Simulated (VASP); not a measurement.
# TlIO3 (Pm-3m) in VASP: a series of runs

Runs on TlIO3. Level: r2SCAN. Tasks: single point, relaxation of cell and atoms.

Program: VASP 6.6.1. These are calculated values, not measurements. Logs are shortened: lines on timing, memory, paths and dates and some standing lists are left out, and cuts for length are marked.

## (1) The cell of the first run

Symmetry: Pm-3m, No. 221, cubic system. Conventional cell: a = 4.250 Å, b = 4.250 Å, c = 4.250 Å, α = 90.00°, β = 90.00°, γ = 90.00°. Tl (site symmetry m-3m) has 12 O at 3.00 Å and 8 I at 3.68 Å within 4.0 Å. I (site symmetry m-3m) has 6 O at 2.12 Å within 2.8 Å. Within 2.8 Å of O (site symmetry 4/mmm) lie 2 I at 2.12 Å.

## (2) Single point, r2SCAN

POSCAR

```
TlIO3
1.0
    4.2496670000      0.0000000000      0.0000000000
    0.0000000000      4.2496670000      0.0000000000
    0.0000000000      0.0000000000      4.2496670000
Tl I O
1 1 3
Direct
    0.0000000000      0.0000000000      0.0000000000
    0.5000000000      0.5000000000      0.5000000000
    0.5000000000      0.0000000000      0.5000000000
    0.5000000000      0.5000000000      0.0000000000
    0.0000000000      0.5000000000      0.5000000000
```

INCAR.step1

```
ALGO     = Normal         # electronic algorithm
EDIFF    = 1E-4           # SCF threshold, eV
ENCUT    = 520            # plane-wave cutoff, eV
GGA      = PE             # functional
ISMEAR   = 0              # smearing method
LASPH    = T              # aspherical terms in the spheres
LCHARG   = F              # write CHGCAR
LREAL    = F              # projectors in reciprocal space
LWAVE    = T              # write WAVECAR
NBANDS   = 27             # bands
NELM     = 100            # most SCF steps
PREC     = Accurate       # precision mode
SIGMA    = 0.1            # smearing width, eV
```

INCAR.step2

```
ALGO     = Normal         # electronic algorithm
EDIFF    = 1E-6           # SCF threshold, eV
ENCUT    = 520            # plane-wave cutoff, eV
ISIF     = 2              # what is computed and relaxed
ISMEAR   = 0              # smearing method
ISTART   = 1            
LASPH    = T              # aspherical terms in the spheres
LCHARG   = F              # write CHGCAR
LMIXTAU  = T            
LREAL    = F              # projectors in reciprocal space
LWAVE    = F              # write WAVECAR
METAGGA  = R2SCAN         # meta-GGA
NBANDS   = 27             # bands
NELM     = 100            # most SCF steps
PREC     = Accurate       # precision mode
SIGMA    = 0.1            # smearing width, eV
```

KPOINTS

```
k-points
0
Gamma
  4 4 4
```

Potentials or basis: VASP PAW PBE potentials, release 64 (Tl_d, I, O).

The run is started by

```bash
> cat potpaw_PBE.64/Tl_d/POTCAR potpaw_PBE.64/I/POTCAR potpaw_PBE.64/O/POTCAR > POTCAR
> cp INCAR.step1 INCAR
> mpirun -np 1 vasp_std > vasp.out
> cp INCAR.step2 INCAR
> mpirun -np 1 vasp_std > vasp.out
```

OUTCAR:

```text
EDIFF = 1E-6
   ENCUT = 520
   ISIF = 2
   ISMEAR = 0
   ISTART = 1
   LASPH = T
   LREAL = F
   METAGGA = R2SCAN
   NELM = 100
   PREC = Accurate

 ion  position               nearest neighbor table
   1  0.000  0.000  0.000-   3 3.00   4 3.00   5 3.00   3 3.00   5 3.00   4 3.00   5 3.00   5 3.00
                             3 3.00   4 3.00   3 3.00   4 3.00   2 3.68   2 3.68   2 3.68   2 3.68
   2  0.500  0.500  0.500-   3 2.12   4 2.12   5 2.12   4 2.12   3 2.12   5 2.12   1 3.68   1 3.68
                             1 3.68   1 3.68   1 3.68   1 3.68   1 3.68   1 3.68
   3  0.500  0.000  0.500-   2 2.12   2 2.12   1 3.00   1 3.00   1 3.00   1 3.00
   4  0.500  0.500  0.000-   2 2.12   2 2.12   1 3.00   1 3.00   1 3.00   1 3.00
   5  0.000  0.500  0.500-   2 2.12   2 2.12   1 3.00   1 3.00   1 3.00   1 3.00

  LATTYP: Found a simple cubic cell.
 ALAT       =     4.2496670000

  Lattice vectors:

 A1 = (   4.2496670000,   0.0000000000,   0.0000000000)
 A2 = (   0.0000000000,   4.2496670000,   0.0000000000)
 A3 = (   0.0000000000,   0.0000000000,   4.2496670000)

Analysis of symmetry for initial positions (statically):
=====================================================================
 Subroutine PRICEL returns:
 Original cell was already a primitive cell.

 Routine SETGRP: Setting up the symmetry group for a
 simple cubic supercell.

 Subroutine GETGRP returns: Found 48 space group operations
 (whereof 48 operations were pure point group operations)
 out of a pool of 48 trial point group operations.

The static configuration has the point symmetry O_h .

Analysis of symmetry for dynamics (positions and initial velocities):
=====================================================================
 Subroutine PRICEL returns:
 Original cell was already a primitive cell.

 Routine SETGRP: Setting up the symmetry group for a
 simple cubic supercell.

 Subroutine GETGRP returns: Found 48 space group operations
 (whereof 48 operations were pure point group operations)
 out of a pool of 48 trial point group operations.

The dynamic configuration has the point symmetry O_h .

 Subroutine INISYM returns: Found 48 space group operations
 (whereof 48 operations are pure point group operations),
 and found     1 'primitive' translations

[... 84 lines left out ...]
   NELM   =    100;   NELMIN=  2; NELMDL=  0     # of ELM steps
   EDIFF  = 0.1E-05   stopping-criterion for ELM
   LREAL  =      F    real-space projection
   EDIFFG = 0.1E-04   stopping-criterion for IOM
   NSW    =      0    number of steps for IOM
   IBRION =     -1    ionic relax: 0-MD 1-quasi-New 2-CG
   NFREE  =      0    steps in history (QN), initial steepest desc. (CG)
   ISIF   =      2    stress and relaxation
   ISYM   =      2    0-nonsym 1-usesym 2-fastsym
   POTIM  = 0.5000    time-step for ionic-motion
   TEBEG  =    0.0;   TEEND  =   0.0 temperature during run
   PSTRESS=    0.0 pullay stress
   NELECT =      38.0000    total number of electrons
   NUPDOWN=      -1.0000    fix difference up-down
   EMIN   =  10.00;   EMAX   =-10.00  energy-range for DOS
   EFERMI =   0.00;   METHOD = LEGACY
   ISMEAR =     0;   SIGMA  =   0.10  broadening in eV -4-tet -1-fermi 0-gaus
   EFERMI_NEDOS =   21; number of points for ismear=-14 and -15
   IALGO  =     38    algorithm
   IMIX   =      4    mixing-type and parameters
     AMIX     =   0.40;   BMIX     =  1.00
     AMIX_MAG =   1.60;   BMIX_MAG =  1.00
  volume/ion in A,a.u.               =      15.35       103.58
  Fermi-wavevector in a.u.,A,eV,Ry     =   1.295133  2.447447 22.822007  1.677370
  Thomas-Fermi vector in A             =   2.426672
   LORBIT       =      0    0 simple, 1 ext, 2 COOP (PROOUT), +10 PAW based schemes
   METAGGA = R2SCAN    functional components
   LHFCALC =     F    Hartree Fock is set to
   AEXX    =    0.0000 exact exchange contribution
   IVDW    =     0    specifies the selected vdW correction
   LEPSILON=     F    determine dielectric tensor
   LRPA    =     F    only Hartree local field effects (RPA)
 non-spin polarized calculation
 Gauss-broadening in eV      SIGMA  =   0.10
  energy-cutoff  :      520.00
  volume of cell :       76.75
 maximum number of plane-waves:      2103
 NGX is ok and might be reduce to    32
   NGX = 15   NGY = 15   NGZ = 15

 number of electron      37.9999992 magnetization

 Free energy of the ion-electron system (eV)
  ---------------------------------------------------
  ext. energy  EPLUGINS =         0.00000000
  ---------------------------------------------------
  free energy    TOTEN  =       -97.00507962 eV

  energy without entropy =      -97.00013950  energy(sigma->0) =      -97.00260956

 E-fermi :   5.6890     XC(G=0): -11.1740

 val. band max:        5.6863823393   @ k =   0.5000   0.5000   0.0000
 cond. band min:       5.9060438537   @ k =   0.5000   0.5000   0.2500
 fundamental gap:      0.2196615144
 Fermi energy:         5.6889737404

 k-point     1 :       0.0000    0.0000    0.0000
  band No.  band energies     occupation
      1     -15.8996      2.00000
      2     -12.9290      2.00000
      3     -12.9290      2.00000
      4      -4.8573      2.00000
      5      -4.3563      2.00000
      6      -4.3563      2.00000
[... 289 lines left out ...]
     26      19.2868      0.00000
     27      19.2868      0.00000

------------------------ aborting loop because EDIFF is reached ----------------------------------------

  FORCE on cell =-STRESS in cart. coord.  units (eV):
  Direction    XX          YY          ZZ          XY          YZ          ZX
  --------------------------------------------------------------------------------------
  -------------------------------------------------------------------------------------
  Total       -1.7030054     -1.7030054     -1.7030054      0.0000000     -0.0000000      0.0000000
  in kB      -35.5518253    -35.5518253    -35.5518253      0.0000000     -0.0000000      0.0000000
  external PRESSURE =     -35.5518253 kB  Pullay stress =       0.0000000 kB

 VOLUME and BASIS-vectors are now :
 -----------------------------------------------------------------------------
  energy-cutoff  :      520.00
  volume of cell :       76.75
      direct lattice vectors                 reciprocal lattice vectors
     4.249667000  0.000000000  0.000000000     0.235312555  0.000000000  0.000000000
     0.000000000  4.249667000  0.000000000     0.000000000  0.235312555  0.000000000
     0.000000000  0.000000000  4.249667000     0.000000000  0.000000000  0.235312555

 POSITION                                       TOTAL-FORCE (eV/Angst)
 -----------------------------------------------------------------------------------
      0.00000      0.00000      0.00000         0.000000      0.000000      0.000000
      2.12483      2.12483      2.12483         0.000000      0.000000      0.000000
      2.12483      0.00000      2.12483         0.000000      0.000000      0.000000
      2.12483      2.12483      0.00000         0.000000      0.000000      0.000000
      0.00000      2.12483      2.12483         0.000000      0.000000      0.000000
 -----------------------------------------------------------------------------------
    total drift:                                0.000000     -0.000000     -0.000000

  FREE ENERGIE OF THE ION-ELECTRON SYSTEM (eV)
  ---------------------------------------------------
  free  energy   TOTEN  =       -97.0050796164 eV

  energy  without entropy=      -97.0001394958  energy(sigma->0) =      -97.00260956
```

OUTCAR.step1:

```text
EDIFF = 1E-4
   ENCUT = 520
   GGA = PE
   ISMEAR = 0
[... 518 lines left out ...]
      2.12483      2.12483      2.12483         0.000000      0.000000      0.000000
      2.12483      0.00000      2.12483         0.000000      0.000000      0.000000
      2.12483      2.12483      0.00000         0.000000      0.000000      0.000000
      0.00000      2.12483      2.12483         0.000000      0.000000      0.000000
 -----------------------------------------------------------------------------------
    total drift:                                0.000000     -0.000000     -0.000000

  FREE ENERGIE OF THE ION-ELECTRON SYSTEM (eV)
  ---------------------------------------------------
  free  energy   TOTEN  =       -19.9748529234 eV

  energy  without entropy=      -19.9697503664  energy(sigma->0) =      -19.97230164
```

OSZICAR.step1:

```text
N       E                     dE             d eps       ncg     rms          rms(c)
DAV:   1     0.230847413446E+03    0.23085E+03   -0.20084E+04   548   0.132E+03
DAV:   2    -0.132469907356E+02   -0.24409E+03   -0.23885E+03   695   0.306E+02
DAV:   3    -0.259819057175E+02   -0.12735E+02   -0.12669E+02   620   0.671E+01
DAV:   4    -0.260959634490E+02   -0.11406E+00   -0.11400E+00   620   0.705E+00
DAV:   5    -0.260974440744E+02   -0.14806E-02   -0.14805E-02   598   0.759E-01    0.340E+01
DAV:   6    -0.202868714217E+02    0.58106E+01   -0.24746E+01   566   0.294E+01    0.156E+01
DAV:   7    -0.200212716149E+02    0.26560E+00   -0.25621E+00   570   0.940E+00    0.226E+01
DAV:   8    -0.200431562498E+02   -0.21885E-01   -0.79828E-02   587   0.149E+00    0.246E+01
DAV:   9    -0.200662620200E+02   -0.23106E-01   -0.58696E-01   583   0.513E+00    0.353E+00
DAV:  10    -0.199810083441E+02    0.85254E-01   -0.15265E-01   573   0.251E+00    0.447E+00
DAV:  11    -0.199807513046E+02    0.25704E-03   -0.11690E-02   564   0.580E-01    0.387E+00
DAV:  12    -0.199770496434E+02    0.37017E-02   -0.48601E-03   583   0.396E-01    0.123E+00
DAV:  13    -0.199760431240E+02    0.10065E-02   -0.87223E-04   573   0.164E-01    0.862E-01
DAV:  14    -0.199749801098E+02    0.10630E-02   -0.20178E-03   558   0.275E-01    0.328E-01
DAV:  15    -0.199748650368E+02    0.11507E-03   -0.34320E-04   475   0.105E-01    0.975E-02
DAV:  16    -0.199748529234E+02    0.12113E-04   -0.59140E-05   279   0.502E-02
   1 F= -.19974853E+02 E0= -.19972302E+02  d E =-.510256E-02
```

Run time: 36 s. Hardware: 1 thread of Intel Xeon 6975P-C (Granite Rapids), shared host; peak memory 0.19 GiB.

What came out:

- Free energy: -97.0051 eV
- Pressure: -3.6 GPa
- Band gap on the k mesh: zero (bands 19 and 20 overlap by 0.57 eV)

Caveat: the k points lie up to 0.37 Å⁻¹ apart, too coarse for converged energies and pressures of a metal; the PAW data sets were made with another functional, which shifts forces and pressure a little; spin-orbit coupling is left out, which moves the levels of the heavy elements.

(Continued in part 2 of 2.)
